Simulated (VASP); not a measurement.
# Te, excitons with model screening: which settings are enough?

Te, P3_121 (no. 152), 3 atoms in the cell. PBE, BSE with a model dielectric function; PAW potentials Te_GW (PBE set). VASP 6.6.1.

Wanted: eps static mean within 1 %; spectrum broadened by 0.3 eV (imaginary part of ε) within 12 %.

k mesh of the G0W0 step: 4 × 4 × 2; Optimised for: spectrum.

POSCAR:
```
Te
1.0
    4.4540000000      0.0000000000      0.0000000000
   -2.2270000000      3.8572771485      0.0000000000
    0.0000000000      0.0000000000      5.9240000000
Te
3
Direct
    0.7310000000      0.7310000000      0.0000000000
    0.0000000000      0.2690000000      0.6666666667
    0.2690000000      0.0000000000      0.3333333333
```

The series start from Solver (IBSE): 3; Solver precision: High; Conduction bands in the pairs: 4; Valence bands in the pairs: 3; Largest pair energy (eV): 25; k mesh: 4 × 4 × 4. Each series keeps the choices made before it, and each single choice may use up half of a tolerance.

## Solver (IBSE)

| Solver (IBSE) | Eps static mean | Spectrum broadened by 0.3 eV (imaginary part of ε), largest deviation against the largest value | Time (s) |
|---|---|---|---|
| 3 | 44.93 | 0 % | 78 |
| 2 | 44.93 | 0 % | 78 |
| 1 | 44.93 | 0.096 % | 80 |

Chosen: 3; no other choice that stays within half of the tolerance saves 30 % of the time.

## Solver precision

| Solver precision | Eps static mean | Spectrum broadened by 0.3 eV (imaginary part of ε), largest deviation against the largest value | Time (s) |
|---|---|---|---|
| Low | 44.93 | 0 % | 77 |
| Medium | 44.93 | 0 % | 77 |
| High (reference) | 44.93 | 0 % | 78 |

Chosen: Low, the loosest value from which every tighter one stays within half of the tolerance.

## Conduction bands in the pairs

| Conduction bands in the pairs | Eps static mean | Spectrum broadened by 0.3 eV (imaginary part of ε), largest deviation against the largest value | Time (s) |
|---|---|---|---|
| 1 | 34.91 | 34 % | 76 |
| 2 | 40.98 | 14 % | 76 |
| 4 | 44.93 | 5.4 % | 77 |
| 6 | 45.37 | 1.7 % | 78 |
| 8 (reference) | 45.59 | 0 % | 78 |

Chosen: 6.

## Valence bands in the pairs

| Valence bands in the pairs | Eps static mean | Spectrum broadened by 0.3 eV (imaginary part of ε), largest deviation against the largest value | Time (s) |
|---|---|---|---|
| 1 | 37.23 | 28 % | 76 |
| 2 | 42.89 | 7 % | 77 |
| 3 | 45.37 | 4.2 % | 78 |
| 4 | 45.92 | 2.6 % | 79 |
| 6 (reference) | 46.39 | 0 % | 79 |

Chosen: 6; the next looser run is off by more than half of the tolerance, so convergence isn't shown beyond this value.

## Largest pair energy (eV)

| Largest pair energy (eV) | Eps static mean | Spectrum broadened by 0.3 eV (imaginary part of ε), largest deviation against the largest value | Time (s) |
|---|---|---|---|
| 6 | 45.31 | 8.1 % | 78 |
| 9 | 46.27 | 4.5 % | 79 |
| 13 | 46.39 | 0.077 % | 80 |
| 18 | 46.39 | 0.045 % | 80 |
| 25 (reference) | 46.39 | 0 % | 79 |

Chosen: 9.

## k mesh

| k mesh | Eps static mean | Spectrum broadened by 0.3 eV (imaginary part of ε), largest deviation against the largest value | Time (s) |
|---|---|---|---|
| 4 × 4 × 2 | 57.85 | 58 % | 76 |
| 4 × 4 × 4 | 46.27 | 22 % | 79 |
| 6 × 6 × 4 | 154.2 | 132 % | 98 |
| 8 × 8 × 6 (reference) | 41.64 | 0 % | 227 |

Chosen: 8 × 8 × 6; the next looser run is off by more than half of the tolerance, so convergence isn't shown beyond this value.

## All choices together

| Input | Eps static mean | Spectrum broadened by 0.3 eV (imaginary part of ε), largest deviation against the largest value | Time (s) |
|---|---|---|---|
| chosen settings | 41.64 | 6.3 % | 227 |
| reference settings throughout | 41.98 | 0 % | 308 |

The chosen settings stay within the tolerance of the reference run, but the reference itself isn't shown to be converged in: Valence bands in the pairs, k mesh.

## The input

INCAR.step1:
```
EDIFF = 1E-8
ENCUT = 200
ISMEAR = 0
KPAR = 4
LASPH = True
LCHARG = False
LEPSILON = True
LRPA = True
LWAVE = False
PREC = Accurate
SIGMA = 0.02
```

INCAR.step2, as INCAR.step1 but for:
```
- LEPSILON = True
- LRPA = True
- LWAVE = False
+ LWAVE = True
```

INCAR.step3:
```
ALGO = Exact
EDIFF = 1E-7
ENCUT = 200
ISMEAR = 0
ISTART = 1
KPAR = 4
LASPH = True
LCHARG = False
LOPTICS = True
LWAVE = True
NBANDS = 99
NEDOS = 2000
NELM = 1
PREC = Accurate
SIGMA = 0.02
```

INCAR.step4:
```
ALGO = EVGW0
ENCUT = 200
ENCUTGW = 120
ISMEAR = 0
ISTART = 1
KPAR = 4
LASPH = True
LCHARG = False
LWAVE = True
NBANDS = 99
NBANDSGW = 29
NELMGW = 1
NOMEGA = 48
PREC = Accurate
PRECFOCK = Fast
SIGMA = 0.02
```

INCAR.step5:
```
EDIFF = 1E-7
ENCUT = 200
ISMEAR = 0
KPAR = 4
LASPH = True
LCHARG = False
LOPTICS = True
LWAVE = True
NBANDS = 24
NEDOS = 2000
PREC = Accurate
SIGMA = 0.02
```

INCAR.step6:
```
AEXX = 0.0231
ALGO = TDHF
ANTIRES = 0
BSEPREC = Low
CSHIFT = 0.15
EDIFF = 1E-7
ENCUT = 200
ENCUTGW = 120
HFSCREEN = 1.1
IBSE = 3
ISMEAR = 0
ISTART = 1
KPAR = 4
LADDER = True
LASPH = True
LCHARG = False
LFXC = False
LHARTREE = True
LHFCALC = True
LMODELHF = True
LWAVE = False
NBANDS = 24
NBANDSO = 6
NBANDSV = 6
NOMEGA = 1000
OMEGAMAX = 9
PREC = Accurate
PRECFOCK = Fast
SCISSOR = 0.208
SIGMA = 0.02
```

KPOINTS.step1:
```
k-points
0
Gamma
  7 7 5
```

KPOINTS.step2:
```
k-points
0
Gamma
  4 4 2
```

KPOINTS.step5:
```
Automatic mesh
0
Gamma
  8 8 6
  0 0 0
```

Commands (each step's output is kept before the next begins):
```
cat potpaw_PBE.64/Te_GW/POTCAR > POTCAR
cp INCAR.step1 INCAR
cp KPOINTS.step1 KPOINTS
mpirun -np 4 vasp_std > vasp.out
rm WAVECAR CHG
cp INCAR.step2 INCAR
cp KPOINTS.step2 KPOINTS
mpirun -np 4 vasp_std > vasp.out
cp INCAR.step3 INCAR
mpirun -np 4 vasp_std > vasp.out
cp INCAR.step4 INCAR
mpirun -np 4 vasp_std > vasp.out
rm W*.tmp WAVECAR CHG WAVEDER
cp INCAR.step5 INCAR
cp KPOINTS.step5 KPOINTS
mpirun -np 4 vasp_std > vasp.out
cp INCAR.step6 INCAR
mpirun -np 4 vasp_std > vasp.out
```

Limits: The 8×8×6 mesh is coarse for a spectrum: peaks stand apart that a denser mesh merges, and ε at zero frequency can be far too high in small-gap crystals; spin-orbit coupling is left out, which can matter with atoms this heavy; the scissor comes from a small G0W0 step, so absolute energies aren't converged.

The chosen input took VASP 6.6.1 227 s on 4 cores (Intel Xeon Platinum 8559C (Emerald Rapids)), a shared host.
